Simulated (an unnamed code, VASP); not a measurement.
**NiS2 (Vaesite): VASP beside the unnamed code**

Wanted: the spread between two codes on one cell, functional and k mesh.

Main program and level: unnamed code; plane waves, with VASP 6.6.1 beside it; band structure at LDA, band structure at r2SCAN and band structure at r2SCAN, DFT+U.

In doubt: warnings of the run leave room for a lower electronic state, so energies may not be the lowest and differences between runs may mislead.

## 1. The starting structure

Symmetry: Pbca, No. 61, orthorhombic system. The conventional cell has a = 5.687 Å, b = 5.687 Å, c = 5.687 Å, α = 90.00°, β = 90.00°, γ = 90.00°. Nearest to Ni lie 6 S at 2.39 to 2.41 Å. Nearest to S lie 1 S at 2.08 Å and 3 Ni at 2.39 to 2.41 Å. Farther neighbours and most contacts between anions are not listed.

Coordinates:

```xyz
12
Lattice="5.6873 0.0000 0.0000 0.0000 5.6873 0.0000 0.0000 0.0000 5.6873" Properties=species:S:1:pos:R:3 pbc="T T T"
Ni    0.0000    2.8436    2.8436
Ni    2.8436    2.8436    0.0000
Ni    2.8436    0.0000    2.8436
Ni    0.0000    0.0000    0.0000
S     2.2495    0.5989    5.0806
S     0.5942    5.0884    2.2370
S     5.0931    2.2447    0.6067
S     3.4378    3.4426    3.4503
S     3.4378    5.0884    0.6067
S     5.0931    0.5989    3.4503
S     0.5942    3.4426    5.0806
S     2.2495    2.2447    2.2370
```

## 2. VASP: band structure, LDA

Levels along a path test the potential and the projectors away from the mesh points.

Lines of VASP's logs that name or quote its potential files are left out.

File INCAR:

```
SYSTEM = NiS2
PREC = Accurate
ENCUT = 350
EDIFF = 1E-06
NELM = 100
ISMEAR = 0
SIGMA = 0.03
LREAL = .FALSE.
ALGO = Normal
GGA = CA
NBANDS = 78
ISPIN = 2
MAGMOM = 1 -1 1 -1 0 0 0 0 0 0 0 0
LASPH = .TRUE.
LMAXMIX = 4
LORBIT = 11
LWAVE = .FALSE.
LCHARG = .FALSE.
KPAR = 8
NCORE = 2
```

File POSCAR:

```
NiS2
1.0
    5.6873000000      0.0000000000      0.0000000000
    0.0000000000      5.6873000000      0.0000000000
    0.0000000000      0.0000000000      5.6873000000
Ni S
4 8
Direct
    0.0000000000      0.5000000000      0.5000000000
    0.5000000000      0.5000000000      0.0000000000
    0.5000000000      0.0000000000      0.5000000000
    0.0000000000      0.0000000000      0.0000000000
    0.3955277579      0.1053051129      0.8933268784
    0.1044722421      0.8946948871      0.3933268784
    0.8955277579      0.3946948871      0.1066731216
    0.6044722421      0.6053051129      0.6066731216
    0.6044722421      0.8946948871      0.1066731216
    0.8955277579      0.1053051129      0.6066731216
    0.1044722421      0.6053051129      0.8933268784
    0.3955277579      0.3946948871      0.3933268784
```

File KPOINTS:

```
Automatic mesh
0
Gamma
4 4 4
0 0 0
```

File KPOINTS_OPT:

```
Line mode
8
Line-mode
Reciprocal
  0.00000000   0.00000000   0.00000000 GAMMA
  0.00000000   0.50000000   0.00000000 X

  0.00000000   0.50000000   0.00000000 X
  0.50000000   0.50000000   0.00000000 M

  0.50000000   0.50000000   0.00000000 M
  0.00000000   0.00000000   0.00000000 GAMMA

  0.00000000   0.00000000   0.00000000 GAMMA
  0.50000000   0.50000000   0.50000000 R

  0.50000000   0.50000000   0.50000000 R
  0.00000000   0.50000000   0.00000000 X

  0.50000000   0.50000000   0.00000000 M
  0.50000000   0.50000000   0.50000000 R
```

PAW data sets: Ni and S (LDA family, release 64).

Command:

```
> mpirun -np 16 vasp_std
```

Numbers of over 12 decimals in the logs are rounded to 6 here.

Log:

```text
[banner, memory and clock lines left out]
running   16 mpi-ranks, on    1 nodes
 distrk:  each k-point on    2 cores,    8 groups
 distr:  one band on    2 cores,    1 groups

 POSCAR found type information on POSCAR NiS
 POSCAR found :  2 types and      12 ions
 LDA part: xc-table for (Slater(with rela. corr.)+CA(PZ))
 , standard interpolation
 POSCAR, INCAR and KPOINTS ok, starting setup
 FFT: planning ... GRIDC
 FFT: planning ... GRID_SOFT
 FFT: planning ... GRID
 WAVECAR not read
 entering main loop
       N       E                     dE             d eps       ncg     rms          rms(c)
DAV:   1     0.621182926480E+03    0.62118E+03   -0.26717E+04  8424   0.878E+02
DAV:   2     0.122546417513E+02   -0.60893E+03   -0.55738E+03  8780   0.255E+02
DAV:   3    -0.685954536603E+02   -0.80850E+02   -0.75863E+02  9672   0.987E+01
DAV:   4    -0.723867185778E+02   -0.37913E+01   -0.37398E+01 10184   0.227E+01
DAV:   5    -0.725054275029E+02   -0.11871E+00   -0.11854E+00 10856   0.406E+00    0.363E+01
DAV:   6    -0.840959798554E+02   -0.11591E+02   -0.56106E+01 11408   0.869E+01    0.457E+01
DAV:   7    -0.679113256067E+02    0.16185E+02   -0.26157E+01 10694   0.787E+01    0.138E+01
DAV:   8    -0.682719789029E+02   -0.36065E+00   -0.44194E+00 12016   0.181E+01    0.789E+00
DAV:   9    -0.678555878523E+02    0.41639E+00   -0.12088E+00 11956   0.105E+01    0.130E+00
DAV:  10    -0.678622032771E+02   -0.66154E-02   -0.68885E-02 10248   0.970E-01    0.711E-01
DAV:  11    -0.678606000208E+02    0.16033E-02   -0.56084E-03 11280   0.570E-01    0.362E-01
DAV:  12    -0.678606476645E+02   -0.47644E-04   -0.27681E-03 12824   0.247E-01    0.189E-01
DAV:  13    -0.678607119448E+02   -0.64280E-04   -0.38623E-04 12558   0.109E-01    0.124E-01
DAV:  14    -0.678608051014E+02   -0.93157E-04   -0.81799E-04 12208   0.173E-01    0.984E-02
DAV:  15    -0.678609503318E+02   -0.14523E-03   -0.14976E-03 12930   0.214E-01    0.708E-02
DAV:  16    -0.678610870662E+02   -0.13673E-03   -0.22266E-03 12904   0.256E-01    0.599E-02
DAV:  17    -0.678611537447E+02   -0.66678E-04   -0.35459E-03 11928   0.311E-01    0.389E-02
DAV:  18    -0.678611871650E+02   -0.33420E-04   -0.15607E-04 10132   0.512E-02    0.149E-02
DAV:  19    -0.678611918365E+02   -0.46715E-05   -0.17606E-04  9896   0.711E-02    0.909E-03
DAV:  20    -0.678611934955E+02   -0.16590E-05   -0.11983E-05  8816   0.147E-02    0.420E-03
DAV:  21    -0.678611935749E+02   -0.79423E-07   -0.29605E-05  5480   0.280E-02    0.429E-03
DAV:  22    -0.678611938755E+02   -0.30059E-06   -0.28520E-06  5016   0.115E-02
   1 F= -.67861194E+02 E0= -.67856394E+02  d E =-.960014E-02  mag=    -0.0000
 Start KPOINTS_OPT (optional k-point list driver)
k-point batch [1-27\48]
       N       E                     dE             ncg
DAV:   1     0.235227452036E+05   -0.15365E+04     8424
DAV:   2     0.736007349052E+04   -0.16163E+05     8664
DAV:   3     0.520679052030E+04   -0.21533E+04     9900
DAV:   4     0.511048651754E+04   -0.96304E+02    10112
DAV:   5     0.510788075031E+04   -0.26058E+01    11056
DAV:   6     0.510778683226E+04   -0.93918E-01    10298
DAV:   7     0.510778021546E+04   -0.66168E-02    12840
DAV:   8     0.510778016639E+04   -0.49066E-04     9454
DAV:   9     0.510778016426E+04   -0.21278E-05     7192
DAV:  10     0.510778016409E+04   -0.17586E-06     6228
k-point batch [28-48\48]
       N       E                     dE             ncg
DAV:   1     0.204161937771E+05   -0.17359E+05     6552
DAV:   2     0.787759346187E+04   -0.12539E+05     6806
DAV:   3     0.616709737707E+04   -0.17105E+04     7434
DAV:   4     0.608742264809E+04   -0.79675E+02     7904
DAV:   5     0.608529467489E+04   -0.21280E+01     8228
DAV:   6     0.608521599489E+04   -0.78680E-01     8008
DAV:   7     0.608521046094E+04   -0.55339E-02     9624
DAV:   8     0.608521042547E+04   -0.35473E-04     7536
DAV:   9     0.608521042363E+04   -0.18398E-05     5264
DAV:  10     0.608521042351E+04   -0.11519E-06     4736
```

Hardware: 16 MPI ranks of AMD EPYC 7R43 (Zen 3), shared host.

From OUTCAR (step 2):

```text
ion  position               nearest neighbor table
   1  0.000  0.500  0.500-   7 2.39  11 2.39  10 2.40   6 2.40   8 2.41  12 2.41
   2  0.500  0.500  0.000-   8 2.39  12 2.39   9 2.40   5 2.40  11 2.41   7 2.41
   3  0.500  0.000  0.500-   5 2.39   9 2.39   8 2.40  12 2.40  10 2.41   6 2.41
   4  0.000  0.000  0.000-   6 2.39  10 2.39   7 2.40  11 2.40   5 2.41   9 2.41
   5  0.396  0.105  0.893-   9 2.08   3 2.39   2 2.40   4 2.41
   6  0.104  0.895  0.393-  10 2.08   4 2.39   1 2.40   3 2.41
   7  0.896  0.395  0.107-  11 2.08   1 2.39   4 2.40   2 2.41
   8  0.604  0.605  0.607-  12 2.08   2 2.39   3 2.40   1 2.41
   9  0.604  0.895  0.107-   5 2.08   3 2.39   2 2.40   4 2.41
  10  0.896  0.105  0.607-   6 2.08   4 2.39   1 2.40   3 2.41
  11  0.104  0.605  0.893-   7 2.08   1 2.39   4 2.40   2 2.41
  12  0.396  0.395  0.393-   8 2.08   2 2.39   3 2.40   1 2.41

  LATTYP: Found a simple cubic cell.
 ALAT       =     5.6873000000

 Subroutine GETGRP returns: Found  8 space group operations
 (whereof  2 operations were pure point group operations)

The static configuration has the point symmetry S_2 .
 The point group associated with its full space group is D_2h.

 Found     27 irreducible k-points:

   k-points           NKPTS =     27   k-points in BZ     NKDIM =     27   number of bands    NBANDS=     78

   dimension x,y,z NGX =    36 NGY =   36 NGZ =   36
   dimension x,y,z NGXF=    72 NGYF=   72 NGZF=   72

   ENCUT  =  350.0 eV  25.72 Ry    5.07 a.u.   8.68  8.68  8.68*2*pi/ulx,y,z

   NELECT =      88.0000    total number of electrons

 k-points in reciprocal lattice and weights: Automatic mesh
   0.00000000  0.00000000  0.00000000       0.016
   0.25000000  0.00000000  0.00000000       0.031
   0.00000000  0.25000000  0.00000000       0.031
   0.00000000  0.00000000  0.25000000       0.031
   0.50000000  0.00000000  0.00000000       0.016
   0.00000000  0.50000000  0.00000000       0.016
   0.00000000  0.00000000  0.50000000       0.016
   0.25000000  0.25000000  0.00000000       0.062
   0.00000000  0.25000000  0.25000000       0.062
[...]
0.50000000  0.25000000  0.50000000       0.031
   0.50000000  0.50000000  0.50000000       0.016

 average (electrostatic) potential at core
       1 -83.9134       2 -83.9134       3 -83.9134       4 -83.9134       5 -85.9096
       6 -85.9096       7 -85.9096       8 -85.9096       9 -85.9096      10 -85.9096
      11 -85.9096      12 -85.9096

 E-fermi :   7.4410

 spin component 1
 k-point     1 :       0.0000    0.0000    0.0000
  band No.  band energies     occupation
    ...
     39       5.6697      1.00000
     40       5.7501      1.00000
     41       6.7755      1.00000
     42       6.8074      1.00000
     43       6.8421      1.00000
     44       8.4445      0.00000
     45       8.4729      0.00000
     46       8.5088      0.00000
     47       8.5281      0.00000
     48       9.0433      0.00000
    ...

 k-point     2 :       0.2500    0.0000    0.0000
  band No.  band energies     occupation
    ...
     39       5.7191      1.00000
     40       5.7792      1.00000
     41       6.7357      1.00000
     42       6.8656      1.00000
     43       6.8746      1.00000
     44       8.0060      0.00000
     45       8.0663      0.00000
     46       8.2177      0.00000
     47       8.5076      0.00000
     48       8.9111      0.00000
    ...

 k-point     3 :       0.0000    0.2500    0.0000
  band No.  band energies     occupation
    ...
     39       5.6902      1.00000
     40       5.7825      1.00000
     41       6.7362      1.00000
     42       6.8640      1.00000
     43       6.8728      1.00000
     44       8.0321      0.00000
     45       8.0727      0.00000
     46       8.2047      0.00000
     47       8.4977      0.00000
     48       8.9061      0.00000
    ...

 k-point     4 :       0.0000    0.0000    0.2500
  band No.  band energies     occupation
    ...
     39       5.7238      1.00000
     40       5.7690      1.00000
     41       6.7448      1.00000
     42       6.8323      1.00000
     43       6.8953      1.00000
     44       8.0544      0.00000
     45       8.0717      0.00000
     46       8.2216      0.00000
     47       8.4542      0.00000
     48       8.8853      0.00000
    ...

 k-point     5 :       0.5000    0.0000    0.0000
  band No.  band energies     occupation
    ...
     40       5.8427      1.00000
     41       6.8932      1.00000
     42       6.8932      1.00000
     43       7.3157      1.00000
     44       7.3157      1.00000
     45       7.5861      0.00000
     46       7.5861      0.00000
     47       8.6167      0.00000
     48       8.6167      0.00000
     49       9.4452      0.00000
    ...

 k-point     6 :       0.0000    0.5000    0.0000
  band No.  band energies     occupation
    ...
     40       5.8303      1.00000
     41       6.9006      1.00000
     42       6.9006      1.00000
     43       7.3060      1.00000
     44       7.3060      1.00000
     45       7.5979      0.00000
     46       7.5979      0.00000
     47       8.6062      0.00000
     48       8.6062      0.00000
     49       9.4457      0.00000
    ...

  Total      -13.4606728    -13.5745300    -13.6674634     -0.0000000      0.0000000      0.0000000
  in kB     -117.2354449   -118.2270826   -119.0364838     -0.0000000      0.0000000      0.0000000
  external PRESSURE =    -118.1663371 kB  Pullay stress =       0.0000000 kB

  energy-cutoff  :      350.00
  volume of cell :      183.96
      direct lattice vectors                 reciprocal lattice vectors
     5.687300000  0.000000000  0.000000000     0.175830359  0.000000000  0.000000000
     0.000000000  5.687300000  0.000000000     0.000000000  0.175830359  0.000000000
     0.000000000  0.000000000  5.687300000     0.000000000  0.000000000  0.175830359

 POSITION                                       TOTAL-FORCE (eV/Angst)
 -----------------------------------------------------------------------------------
      0.00000      2.84365      2.84365         0.000000      0.000000      0.000000
      2.84365      2.84365      0.00000         0.000000      0.000000      0.000000
      2.84365      0.00000      2.84365         0.000000      0.000000      0.000000
      0.00000      0.00000      0.00000         0.000000      0.000000      0.000000
      2.24949      0.59890      5.08062        -0.102026      0.072697     -0.020513
      0.59416      5.08840      2.23697         0.102026     -0.072697     -0.020513
      5.09314      2.24475      0.60668        -0.102026     -0.072697      0.020513
      3.43781      3.44255      3.45033         0.102026      0.072697      0.020513
      3.43781      5.08840      0.60668         0.102026     -0.072697      0.020513
      5.09314      0.59890      3.45033        -0.102026      0.072697      0.020513
      0.59416      3.44255      5.08062         0.102026      0.072697     -0.020513
      2.24949      2.24475      2.23697        -0.102026     -0.072697     -0.020513
 -----------------------------------------------------------------------------------
    total drift:                                0.000000      0.000000      0.000000

  FREE ENERGIE OF THE ION-ELECTRON SYSTEM (eV)
  ---------------------------------------------------
  free  energy   TOTEN  =       -67.8611938755 eV

  energy  without entropy=      -67.8515937363  energy(sigma->0) =      -67.85639381

 total charge
# of ion       s       p       d       tot
------------------------------------------
    1        0.386   0.444   8.374   9.204
    2        0.386   0.444   8.374   9.204
    3        0.386   0.444   8.374   9.204
    4        0.386   0.444   8.374   9.204
    5        1.364   2.241   0.000   3.605
    6        1.364   2.241   0.000   3.605
    7        1.364   2.241   0.000   3.605
    8        1.364   2.241   0.000   3.605
    9        1.364   2.241   0.000   3.605
   10        1.364   2.241   0.000   3.605
   11        1.364   2.241   0.000   3.605
   12        1.364   2.241   0.000   3.605
--------------------------------------------------
tot         12.454  19.703  33.496  65.653

 magnetization (x)
# of ion       s       p       d       tot
------------------------------------------
    1        0.001  -0.001   0.154   0.155
    2       -0.001   0.001  -0.154  -0.155
    3        0.001  -0.001   0.154   0.155
    4       -0.001   0.001  -0.154  -0.155
    5       -0.001  -0.006   0.000  -0.007
    6        0.001   0.006   0.000   0.007
    7       -0.001  -0.006   0.000  -0.007
    8        0.001   0.006   0.000   0.007
    9       -0.001  -0.006   0.000  -0.007
   10        0.001   0.006   0.000   0.007
   11       -0.001  -0.006   0.000  -0.007
   12        0.001   0.006   0.000   0.007
--------------------------------------------------
tot          0.000   0.000   0.000   0.000

[... 1 further part left out ...]
```

Within 0.02 Å the cell has space group Pa-3; at a tight tolerance the distortion that goes with the magnetic order makes it Pbca.

(Part 1 of 4 ends here.)

[Lines on the potential files, build, host, timing and source positions are cut from VASP's logs without a mark.]

[Logs are printed without paths, hosts, clocks, repeated set-up lines and the standing remarks that a program may print on its own settings, such as how far it seeks lower states.]

[Hosts, paths, dates, database ids (printed as entryN), source tags and the programs' standing remarks are cut or masked in the printed files.]
